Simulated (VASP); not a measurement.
# HfTe3 under strain, part 2 of 4

Aim: follow the pressure of HfTe3 through compression, expansion and shear. All runs use PBEsol. Left out of this account: 1 further run (fields: a reference on another mesh). The start is a computed cell from the Materials Project.

VASP 6.6.1; PBEsol; plane waves and PAW (Hf_pv, Te).

Still holding for the runs below: The k-mesh is coarse for a metal. Spin-orbit coupling is off here; with elements this heavy it splits and shifts levels by tenths of an eV or more.

So far, pressure (GPa): step 2 (bands, cell as listed) -2.31.

## 3. Bands, volume times 1.04

The cell is expanded evenly, with fractional positions held.

The input, INCAR:

```
SYSTEM = HfTe3
PREC = Accurate
ENCUT = 400
EDIFF = 1E-06
NELM = 100
ISMEAR = -1
SIGMA = 0.05
LREAL = .FALSE.
ALGO = Normal
GGA = PS
NBANDS = 48
LASPH = .TRUE.
LORBIT = 11
LWAVE = .FALSE.
LCHARG = .FALSE.
KPAR = 8
```

The input, POSCAR:

```
HfTe3
1.0
    6.0250086241      0.0000000000      0.0000000000
    0.0000000000      4.0369413851      0.0000000000
   -1.4377807528      0.0000000000     10.4574237120
Hf Te
2 6
Direct
    0.2872549200      0.7500000000      0.1590253700
    0.7127450800      0.2500000000      0.8409746300
    0.4386488800      0.7500000000      0.6799736000
    0.5613511200      0.2500000000      0.3200264000
    0.7626237900      0.7500000000      0.0495296300
    0.2373762100      0.2500000000      0.9504703700
    0.9023559000      0.7500000000      0.6733292700
    0.0976441000      0.2500000000      0.3266707300
```

The input, KPOINTS:

```
Automatic mesh
0
Gamma
5 8 3
0 0 0
```

The input, KPOINTS_OPT:

```
Line mode
12
Line-mode
Reciprocal
  0.00000000   0.00000000   0.00000000 GAMMA
  0.00000000   0.00000000   0.50000000 Y

  0.00000000   0.00000000   0.50000000 Y
 -0.46984471   0.00000000   0.61212161 H

 -0.46984471   0.00000000   0.61212161 H
 -0.50000000   0.00000000   0.50000000 C

 -0.50000000   0.00000000   0.50000000 C
 -0.50000000   0.50000000   0.50000000 E

 -0.50000000   0.50000000   0.50000000 E
 -0.53015529   0.50000000   0.38787839 M1

 -0.53015529   0.50000000   0.38787839 M1
 -0.50000000   0.50000000   0.00000000 A

 -0.50000000   0.50000000   0.00000000 A
 -0.50000000   0.00000000   0.00000000 X

 -0.50000000   0.00000000   0.00000000 X
 -0.53015529   0.00000000   0.38787839 H1

 -0.46984471   0.50000000   0.61212161 M
  0.00000000   0.50000000   0.50000000 D

  0.00000000   0.50000000   0.50000000 D
  0.00000000   0.50000000   0.00000000 Z

  0.00000000   0.00000000   0.50000000 Y
  0.00000000   0.50000000   0.50000000 D
```

PAW data sets: Hf_pv and Te (PBE family, release 64).

Command:

```sh
$ mpirun -np 8 vasp_std
```

The log of the run:

```text
[banner, memory and clock lines left out]
running    8 mpi-ranks, on    1 nodes
 distrk:  each k-point on    1 cores,    8 groups
 distr:  one band on    1 cores,    1 groups

 POSCAR found type information on POSCAR HfTe
 POSCAR found :  2 types and       8 ions
 [... a notice as in an earlier step ...]

 [... a notice as in an earlier step ...]

 LDA part: xc-table for (Slater+PW92), standard interpolation
 POSCAR, INCAR and KPOINTS ok, starting setup
 FFT: planning ... GRIDC
 FFT: planning ... GRID_SOFT
 FFT: planning ... GRID
 WAVECAR not read
 entering main loop
       N       E                     dE             d eps       ncg     rms          rms(c)
DAV:   1     0.222700943577E+03    0.22270E+03   -0.20259E+04  4120   0.798E+02
DAV:   2    -0.306637882976E+02   -0.25336E+03   -0.24119E+03  4840   0.185E+02
DAV:   3    -0.483791330466E+02   -0.17715E+02   -0.17488E+02  4800   0.417E+01
DAV:   4    -0.487836868869E+02   -0.40455E+00   -0.40420E+00  5024   0.726E+00
DAV:   5    -0.487936295805E+02   -0.99427E-02   -0.99424E-02  5048   0.105E+00    0.505E+01
DAV:   6    -0.470341618226E+02    0.17595E+01   -0.24904E+00  4304   0.561E+00    0.352E+01
DAV:   7    -0.469527564646E+02    0.81405E-01   -0.15913E+00  4512   0.467E+00    0.483E+00
DAV:   8    -0.468331846542E+02    0.11957E+00   -0.35567E-01  4384   0.222E+00    0.188E+00
DAV:   9    -0.468283465388E+02    0.48381E-02   -0.38340E-02  4616   0.604E-01    0.142E+00
DAV:  10    -0.468271175154E+02    0.12290E-02   -0.86481E-03  4440   0.343E-01    0.945E-01
DAV:  11    -0.468270251220E+02    0.92393E-04   -0.12468E-03  4472   0.115E-01    0.184E-01
DAV:  12    -0.468270199677E+02    0.51543E-05   -0.59236E-05  4656   0.264E-02    0.766E-02
DAV:  13    -0.468270186999E+02    0.12679E-05   -0.12241E-05  4912   0.110E-02    0.315E-02
DAV:  14    -0.468270187812E+02   -0.81276E-07   -0.54037E-06  4416   0.789E-03
   1 F= -.46827019E+02 E0= -.46816600E+02  d E =-.208378E-01
 Start KPOINTS_OPT (optional k-point list driver)
k-point batch [1-40\132]
       N       E                     dE             ncg
DAV:   1    -0.421586110151E+03   -0.18627E+05     4128
DAV:   2    -0.108701648962E+05   -0.10449E+05     4784
DAV:   3    -0.116212755213E+05   -0.75111E+03     4800
DAV:   4    -0.116398646417E+05   -0.18589E+02     4808
DAV:   5    -0.116403836475E+05   -0.51901E+00     5144
DAV:   6    -0.116403939827E+05   -0.10335E-01     4968
DAV:   7    -0.116403942242E+05   -0.24149E-03     5344
DAV:   8    -0.116403942319E+05   -0.77188E-05     3824
DAV:   9    -0.116403942323E+05   -0.44378E-06     3008
[...]
k-point batch [121-132\132]
       N       E                     dE             ncg
DAV:   1     0.363245208166E+05   -0.95630E+04     1240
DAV:   2     0.333309160153E+05   -0.29936E+04     1392
DAV:   3     0.331173028867E+05   -0.21361E+03     1448
DAV:   4     0.331122734145E+05   -0.50295E+01     1520
DAV:   5     0.331121669314E+05   -0.10648E+00     1528
DAV:   6     0.331121631329E+05   -0.37984E-02     1568
DAV:   7     0.331121630345E+05   -0.98470E-04     1568
DAV:   8     0.331121630295E+05   -0.49343E-05     1200
DAV:   9     0.331121630292E+05   -0.31596E-06      888
```

Wall time 88 s (8 MPI ranks of Intel Xeon 6975P-C (Granite Rapids), shared host); peak memory 4.8 GiB; 9.7 min of CPU time.

Parts of OUTCAR (step 3):

```text
  LATTYP: Found a simple monoclinic cell.
 ALAT       =     6.0250086241
 B/A-ratio  =     0.6700308061
 C/A-ratio  =     1.7519975751
 COS(beta)  =    -0.1362076474

 Found     40 irreducible k-points:

   ENCUT  =  400.0 eV  29.40 Ry    5.42 a.u.   9.83  6.58 17.21*2*pi/ulx,y,z

   NELECT =      56.0000    total number of electrons

 E-fermi :   5.2116

 k-point     1 :       0.0000    0.0000    0.0000
  band No.  band energies     occupation
    ...
     23       4.2957      2.00000
     24       4.4311      2.00000
     25       4.6418      1.99998
     26       4.7245      1.99988
     27       5.2429      0.69715
     28       5.3512      0.11569
     29       5.5577      0.00197
     30       5.9621      0.00000
     31       7.0334      0.00000
     32       7.3180      0.00000
    ...

 k-point     2 :       0.2000    0.0000    0.0000
  band No.  band energies     occupation
    ...
     24       4.3973      2.00000
     25       4.6538      1.99997
     26       4.7252      1.99988
     27       4.7465      1.99982
     28       5.2567      0.57722
     29       5.5972      0.00090
     30       6.0574      0.00000
     31       6.7507      0.00000
     32       6.9326      0.00000
     33       7.4743      0.00000
    ...

  Total       -7.0777122     -7.7714180     -6.1607943      0.0000000      0.0000000      0.0529111
  in kB      -44.5829357    -48.9526299    -38.8072142      0.0000000      0.0000000      0.3332901
  external PRESSURE =     -44.1142599 kB  Pullay stress =       0.0000000 kB

  energy-cutoff  :      400.00
  volume of cell :      254.35
      direct lattice vectors                 reciprocal lattice vectors
     6.025008624  0.000000000  0.000000000     0.165974866  0.000000000  0.022819719
     0.000000000  4.036941385  0.000000000     0.000000000  0.247712291  0.000000000
    -1.437780753  0.000000000 10.457423712     0.000000000  0.000000000  0.095625847

 POSITION                                       TOTAL-FORCE (eV/Angst)
 -----------------------------------------------------------------------------------
      1.50207      3.02771      1.66300         0.000345      0.000000      0.175354
      3.08516      1.00924      8.79443        -0.000345     -0.000000     -0.175354
      1.66521      3.02771      7.11077         0.090132     -0.000000      0.365121
      2.92202      1.00924      3.34665        -0.090132     -0.000000     -0.365121
      4.52360      3.02771      0.51795        -0.002794     -0.000000     -0.081369
      0.06363      1.00924      9.93947         0.002794     -0.000000      0.081369
      4.46860      3.02771      7.04129        -0.091317      0.000000      0.395480
      0.11863      1.00924      3.41613         0.091317     -0.000000     -0.395480
 -----------------------------------------------------------------------------------
    total drift:                                0.000000      0.000000      0.000000

  FREE ENERGIE OF THE ION-ELECTRON SYSTEM (eV)
  ---------------------------------------------------
  free  energy   TOTEN  =       -46.8270187812 eV

  energy  without entropy=      -46.8061809647  energy(sigma->0) =      -46.81659987

 total charge
# of ion       s       p       d       tot
------------------------------------------
    1        0.273   6.312   1.454   8.039
    2        0.273   6.312   1.454   8.039
    3        1.397   1.931   0.039   3.366
    4        1.397   1.931   0.039   3.366
    5        1.363   1.991   0.032   3.385
    6        1.363   1.991   0.032   3.385
    7        1.399   1.923   0.038   3.360
    8        1.399   1.923   0.038   3.360
--------------------------------------------------
tot          8.863  24.314   3.125  36.301

[... 5 parts as in an earlier step ...]

[... 6 further parts left out ...]
```

This step gave:

| Quantity | Value |
| --- | --- |
| free energy (TOTEN) | -46.83 eV |
| energy at zero smearing | -46.82 eV |
| Fermi energy | 5.212 eV |
| pressure | -4.411 GPa |

The electronic bands at the labelled points (eV, zero at the Fermi level; # counts the bands kept):

```tsv
point	#15	#16	#17	#18	#19	#20	#21	#22
Γ	0.03	0.14	0.35	0.75	1.82	2.11	2.24	2.78
0.45 of the way	0.02	0.10	0.17	0.84	1.94	2.14	2.21	2.75
Y	-0.01	0.06	0.10	0.87	2.07	2.15	2.21	2.72
0.45 of the way	-0.48	-0.06	0.24	1.00	1.46	1.65	2.26	2.33
H	-0.39	-0.38	-0.23	-0.14	0.73	0.87	1.61	1.70
0.55 of the way	-0.40	-0.39	-0.25	-0.19	0.76	0.84	1.62	1.71
C	-0.40	-0.39	-0.25	-0.21	0.77	0.83	1.62	1.71
0.45 of the way	-1.01	-0.98	-0.28	-0.25	1.69	1.75	1.79	1.85
E	-1.38	-1.38	-0.25	-0.25	1.94	1.94	2.17	2.17
0.55 of the way	-1.38	-1.38	-0.23	-0.23	1.93	1.93	2.17	2.17
M1	-1.38	-1.38	-0.20	-0.20	1.90	1.90	2.18	2.18
0.55 of the way	-1.46	-1.46	-0.25	-0.25	1.85	1.85	2.13	2.13
A	-1.54	-1.54	-0.26	-0.26	1.85	1.85	2.09	2.09
0.45 of the way	-1.07	-1.04	-0.29	-0.16	1.69	1.83	1.89	1.91
X	-0.36	-0.28	-0.10	-0.01	0.78	0.83	1.50	1.64
0.55 of the way	-0.38	-0.32	-0.16	-0.06	0.75	0.86	1.54	1.68
H1	-0.39	-0.38	-0.23	-0.14	0.73	0.87	1.61	1.70
jump to M	-1.38	-1.38	-0.20	-0.20	1.90	1.90	2.18	2.18
0.45 of the way	-1.48	-1.48	1.62	1.62	1.73	1.73	2.25	2.25
D	-1.17	-1.17	1.77	1.77	2.20	2.20	2.61	2.61
0.45 of the way	-1.17	-1.17	1.77	1.77	2.17	2.17	2.59	2.59
Z	-1.17	-1.17	1.77	1.77	2.13	2.13	2.55	2.55
jump to Y	-0.01	0.06	0.10	0.87	2.07	2.15	2.21	2.72
0.55 of the way	-1.03	-0.97	1.40	1.74	1.93	2.22	2.42	2.56
D	-1.17	-1.17	1.77	1.77	2.20	2.20	2.61	2.61
```

Of the projections kept (Hf, Te), the largest for each band there; the rest of the weight can lie on other orbitals:

```tsv
point	#15	#16	#17	#18	#19	#20	#21	#22
Γ	Te 0.64	Te 0.83	Hf 0.62	Hf 0.86	Hf 0.78	Hf 0.71	Hf 0.84	Hf 0.69
Y	Te 0.57	Te 0.81	Hf 0.79	Hf 0.80	Hf 0.82	Hf 0.66	Hf 0.88	Hf 0.69
H	Te 0.79	Te 0.79	Te 0.89	Te 0.87	Hf 0.83	Hf 0.81	Hf 0.79	Hf 0.78
C	Te 0.81	Te 0.77	Te 0.88	Te 0.88	Hf 0.84	Hf 0.80	Hf 0.78	Hf 0.79
E	Te 0.82	Te 0.82	Te 0.88	Te 0.88	Hf 0.84	Hf 0.84	Hf 0.92	Hf 0.92
M1	Te 0.77	Te 0.77	Te 0.88	Te 0.88	Hf 0.83	Hf 0.83	Hf 0.93	Hf 0.93
```

Force by atom:

```tsv
atom	x (eV/Å)	y (eV/Å)	z (eV/Å)	size
Hf1	0.000	0.000	0.175	0.175
Hf2	0.000	0.000	-0.175	0.175
Te3	0.090	0.000	0.365	0.376
Te4	-0.090	0.000	-0.365	0.376
Te5	-0.003	0.000	-0.081	0.081
Te6	0.003	0.000	0.081	0.081
Te7	-0.091	0.000	0.395	0.406
Te8	0.091	0.000	-0.395	0.406
```

 The pressure is -4.41 GPa.

For the pressure, step 2 gave -2.31 GPa; this run, with cell volume +4.0 %, gives -4.41 GPa.

## 4. Bands, volume times 1.08

The cell is expanded evenly, with fractional positions held.

INCAR is that of step 3.

Edit POSCAR of step 3 so:

```diff
@@ -2,5 +2,5 @@
 1.0
-    6.0250086241      0.0000000000      0.0000000000
-    0.0000000000      4.0369413851      0.0000000000
-   -1.4377807528      0.0000000000     10.4574237120
+    6.1012826532      0.0000000000      0.0000000000
+    0.0000000000      4.0880473342      0.0000000000
+   -1.4559824415      0.0000000000     10.5898102180
 Hf Te
```

KPOINTS is that of step 3.

KPOINTS_OPT is that of step 3.

Command:

```sh
$ mpirun -np 8 vasp_std
```

The log of the run:

```text
[... set-up lines as in an earlier step ...]
 entering main loop
       N       E                     dE             d eps       ncg     rms          rms(c)
DAV:   1     0.224046293379E+03    0.22405E+03   -0.20153E+04  4144   0.794E+02
DAV:   2    -0.302001138089E+02   -0.25425E+03   -0.24209E+03  4824   0.184E+02
DAV:   3    -0.482636019832E+02   -0.18063E+02   -0.17833E+02  4816   0.419E+01
DAV:   4    -0.486878666443E+02   -0.42426E+00   -0.42385E+00  5040   0.739E+00
DAV:   5    -0.486971846565E+02   -0.93180E-02   -0.93177E-02  5032   0.102E+00    0.471E+01
DAV:   6    -0.467173629382E+02    0.19798E+01   -0.27721E+00  4280   0.590E+00    0.338E+01
DAV:   7    -0.466465859645E+02    0.70777E-01   -0.17376E+00  4472   0.477E+00    0.439E+00
DAV:   8    -0.465125419529E+02    0.13404E+00   -0.36492E-01  4344   0.226E+00    0.173E+00
DAV:   9    -0.465066047075E+02    0.59372E-02   -0.42406E-02  4528   0.643E-01    0.138E+00
DAV:  10    -0.465055243240E+02    0.10804E-02   -0.90234E-03  4520   0.345E-01    0.925E-01
DAV:  11    -0.465054282809E+02    0.96043E-04   -0.13804E-03  4520   0.119E-01    0.253E-01
DAV:  12    -0.465054231409E+02    0.51401E-05   -0.62770E-05  4632   0.278E-02    0.104E-01
DAV:  13    -0.465054215349E+02    0.16059E-05   -0.14476E-05  5000   0.127E-02    0.421E-02
DAV:  14    -0.465054216684E+02   -0.13344E-06   -0.64166E-06  4360   0.831E-03
   1 F= -.46505422E+02 E0= -.46494667E+02  d E =-.215089E-01
 Start KPOINTS_OPT (optional k-point list driver)
k-point batch [1-40\132]
       N       E                     dE             ncg
DAV:   1    -0.136892551261E+04   -0.19330E+05     4192
DAV:   2    -0.116337189348E+05   -0.10265E+05     4768
DAV:   3    -0.123867532409E+05   -0.75303E+03     4768
DAV:   4    -0.124057081593E+05   -0.18955E+02     4984
DAV:   5    -0.124062011210E+05   -0.49296E+00     5056
DAV:   6    -0.124062116552E+05   -0.10534E-01     5144
DAV:   7    -0.124062119037E+05   -0.24846E-03     5248
DAV:   8    -0.124062119116E+05   -0.78878E-05     3776
DAV:   9    -0.124062119121E+05   -0.50624E-06     2984
[...]
k-point batch [121-132\132]
       N       E                     dE             ncg
DAV:   1     0.356856201833E+05   -0.96806E+04     1256
DAV:   2     0.326490218500E+05   -0.30366E+04     1456
DAV:   3     0.324327621633E+05   -0.21626E+03     1448
DAV:   4     0.324276158671E+05   -0.51463E+01     1528
DAV:   5     0.324275060148E+05   -0.10985E+00     1528
DAV:   6     0.324275022203E+05   -0.37944E-02     1576
DAV:   7     0.324275020812E+05   -0.13910E-03     1544
DAV:   8     0.324275020736E+05   -0.76400E-05     1208
DAV:   9     0.324275020731E+05   -0.50971E-06      936
```

It took 88 s on 8 MPI ranks; peak memory 4.8 GiB.

OUTCAR, selected parts (step 4):

```text
  LATTYP: Found a simple monoclinic cell.
 ALAT       =     6.1012826532
 B/A-ratio  =     0.6700308061
 C/A-ratio  =     1.7519975751
 COS(beta)  =    -0.1362076474

 Found     40 irreducible k-points:

   ENCUT  =  400.0 eV  29.40 Ry    5.42 a.u.   9.95  6.67 17.43*2*pi/ulx,y,z

   NELECT =      56.0000    total number of electrons

 E-fermi :   4.8013

 k-point     1 :       0.0000    0.0000    0.0000
  band No.  band energies     occupation
    ...
     23       3.9377      2.00000
     24       4.0662      2.00000
     25       4.2743      1.99995
     26       4.3491      1.99976
     27       4.8469      0.57361
     28       4.9258      0.15327
     29       5.1897      0.00085
     30       5.5880      0.00000
     31       6.5539      0.00000
     32       6.8474      0.00000
    ...

 k-point     2 :       0.2000    0.0000   -0.0000
  band No.  band energies     occupation
    ...
     24       4.0404      2.00000
     25       4.2689      1.99995
     26       4.3375      1.99981
     27       4.3647      1.99968
     28       4.8375      0.65366
     29       5.2329      0.00036
     30       5.6801      0.00000
     31       6.3128      0.00000
     32       6.4831      0.00000
     33       6.9832      0.00000
    ...

  Total      -10.5970367    -10.6845627     -8.8967861      0.0000000      0.0000000      0.0497558
  in kB      -64.2790993    -64.8100114    -53.9657843      0.0000000      0.0000000      0.3018070
  external PRESSURE =     -61.0182983 kB  Pullay stress =       0.0000000 kB

  energy-cutoff  :      400.00
  volume of cell :      264.13
      direct lattice vectors                 reciprocal lattice vectors
     6.101282653  0.000000000  0.000000000     0.163899963  0.000000000  0.022534442
     0.000000000  4.088047334  0.000000000     0.000000000  0.244615563  0.000000000
    -1.455982442  0.000000000 10.589810218     0.000000000  0.000000000  0.094430399

 POSITION                                       TOTAL-FORCE (eV/Angst)
 -----------------------------------------------------------------------------------
      1.52109      3.06604      1.68405         0.006049      0.000000      0.187991
      3.12421      1.02201      8.90576        -0.006049      0.000000     -0.187991
      1.68629      3.06604      7.20079         0.371113      0.000000      0.544016
      2.95901      1.02201      3.38902        -0.371113      0.000000     -0.544016
      4.58087      3.06604      0.52451         0.002947      0.000000     -0.256076
      0.06443      1.02201     10.06530        -0.002947      0.000000      0.256076
      4.52517      3.06604      7.13043        -0.361911      0.000000      0.579871
      0.12013      1.02201      3.45938         0.361911     -0.000000     -0.579871
 -----------------------------------------------------------------------------------
    total drift:                                0.000000      0.000000      0.000000

  FREE ENERGIE OF THE ION-ELECTRON SYSTEM (eV)
  ---------------------------------------------------
  free  energy   TOTEN  =       -46.5054216684 eV

  energy  without entropy=      -46.4839127772  energy(sigma->0) =      -46.49466722

 total charge
# of ion       s       p       d       tot
------------------------------------------
    1        0.269   6.289   1.411   7.970
    2        0.269   6.289   1.411   7.970
    3        1.397   1.916   0.035   3.348
    4        1.397   1.916   0.035   3.348
    5        1.364   1.974   0.029   3.367
    6        1.364   1.974   0.029   3.367
    7        1.399   1.909   0.034   3.342
    8        1.399   1.909   0.034   3.342
--------------------------------------------------
tot          8.859  24.177   3.018  36.053

[... 4 parts as in an earlier step ...]

[... 7 further parts left out ...]
```

Numbers from this step:

```yaml
free_energy_toten: -46.51 eV
energy_at_zero_smearing: -46.49 eV
fermi_energy: 4.801 eV
pressure: -6.102 GPa
```

Electronic bands along the path, in eV, zero at the Fermi level; # counts the bands kept:

```tsv
point	#15	#16	#17	#18	#19	#20	#21	#22
Γ	0.05	0.12	0.39	0.79	1.75	2.05	2.17	2.74
0.45 of the way	0.04	0.09	0.25	0.85	1.88	2.08	2.14	2.70
Y	0.02	0.05	0.18	0.87	2.01	2.09	2.14	2.67
0.55 of the way	-0.44	-0.10	0.37	0.94	1.23	1.34	2.02	2.07
H	-0.37	-0.36	-0.21	-0.12	0.77	0.89	1.59	1.68
0.45 of the way	-0.38	-0.37	-0.23	-0.16	0.79	0.87	1.60	1.68
C	-0.38	-0.37	-0.23	-0.19	0.80	0.85	1.61	1.68
0.45 of the way	-0.96	-0.94	-0.26	-0.24	1.68	1.73	1.76	1.82
E	-1.32	-1.32	-0.24	-0.24	1.93	1.93	2.12	2.12
0.45 of the way	-1.32	-1.32	-0.23	-0.23	1.92	1.92	2.12	2.12
M1	-1.32	-1.32	-0.18	-0.18	1.88	1.88	2.13	2.13
0.45 of the way	-1.38	-1.38	-0.23	-0.23	1.84	1.84	2.10	2.10
A	-1.45	-1.45	-0.25	-0.25	1.83	1.83	2.05	2.05
0.45 of the way	-1.02	-0.99	-0.28	-0.15	1.69	1.81	1.86	1.88
X	-0.35	-0.27	-0.10	-0.01	0.81	0.86	1.49	1.62
0.45 of the way	-0.36	-0.29	-0.14	-0.04	0.79	0.88	1.51	1.65
H1	-0.37	-0.36	-0.21	-0.12	0.77	0.89	1.59	1.68
jump to M	-1.32	-1.32	-0.18	-0.18	1.88	1.88	2.13	2.13
0.45 of the way	-1.40	-1.40	1.57	1.57	1.69	1.69	2.20	2.20
D	-1.10	-1.10	1.74	1.74	2.16	2.16	2.57	2.57
0.55 of the way	-1.10	-1.10	1.75	1.75	2.12	2.12	2.53	2.53
Z	-1.10	-1.10	1.75	1.75	2.09	2.09	2.49	2.49
jump to Y	0.02	0.05	0.18	0.87	2.01	2.09	2.14	2.67
0.45 of the way	-0.93	-0.66	1.18	1.78	1.97	2.10	2.29	2.49
D	-1.10	-1.10	1.74	1.74	2.16	2.16	2.57	2.57
```

Of the projections kept (Hf, Te), the largest for each band there; the rest of the weight can lie on other orbitals:

```tsv
point	#15	#16	#17	#18	#19	#20	#21	#22
Γ	Te 0.65	Te 0.83	Hf 0.66	Hf 0.87	Hf 0.79	Hf 0.73	Hf 0.83	Hf 0.70
Y	Te 0.63	Te 0.81	Hf 0.86	Hf 0.81	Hf 0.83	Hf 0.67	Hf 0.88	Hf 0.69
H	Te 0.79	Te 0.80	Te 0.89	Te 0.89	Hf 0.84	Hf 0.83	Hf 0.81	Hf 0.79
C	Te 0.82	Te 0.78	Te 0.89	Te 0.89	Hf 0.86	Hf 0.82	Hf 0.80	Hf 0.80
E	Te 0.81	Te 0.81	Te 0.88	Te 0.88	Hf 0.85	Hf 0.85	Hf 0.93	Hf 0.93
M1	Te 0.76	Te 0.76	Te 0.89	Te 0.89	Hf 0.84	Hf 0.84	Hf 0.93	Hf 0.93
```

Force by atom:

```tsv
atom	x (eV/Å)	y (eV/Å)	z (eV/Å)	size
Hf1	0.006	0.000	0.188	0.188
Hf2	-0.006	0.000	-0.188	0.188
Te3	0.371	0.000	0.544	0.659
Te4	-0.371	0.000	-0.544	0.659
Te5	0.003	0.000	-0.256	0.256
Te6	-0.003	0.000	0.256	0.256
Te7	-0.362	0.000	0.580	0.684
Te8	0.362	0.000	-0.580	0.684
```

 The pressure is -6.10 GPa.

Between step 2 and this run (cell volume +8.0 %) the value for the pressure moves from -2.31 GPa to -6.10 GPa.

(Part 2 of 4 ends here.)

[Lines on the potential files, build, host, timing and source positions are cut from VASP's logs without a mark.]

[Logs are printed without paths, hosts, clocks, repeated set-up lines and the standing remarks that a program may print on its own settings, such as how far it seeks lower states.]

[Hosts, paths, dates, database ids (printed as entryN), source tags and the programs' standing remarks are cut or masked in the printed files.]

[A measured line is paired with the nearest computed mode of its activity, which favours agreement.]

[In band tables of VASP the shares of atoms and orbitals are scaled to a sum of 1 inside the atoms' spheres.]
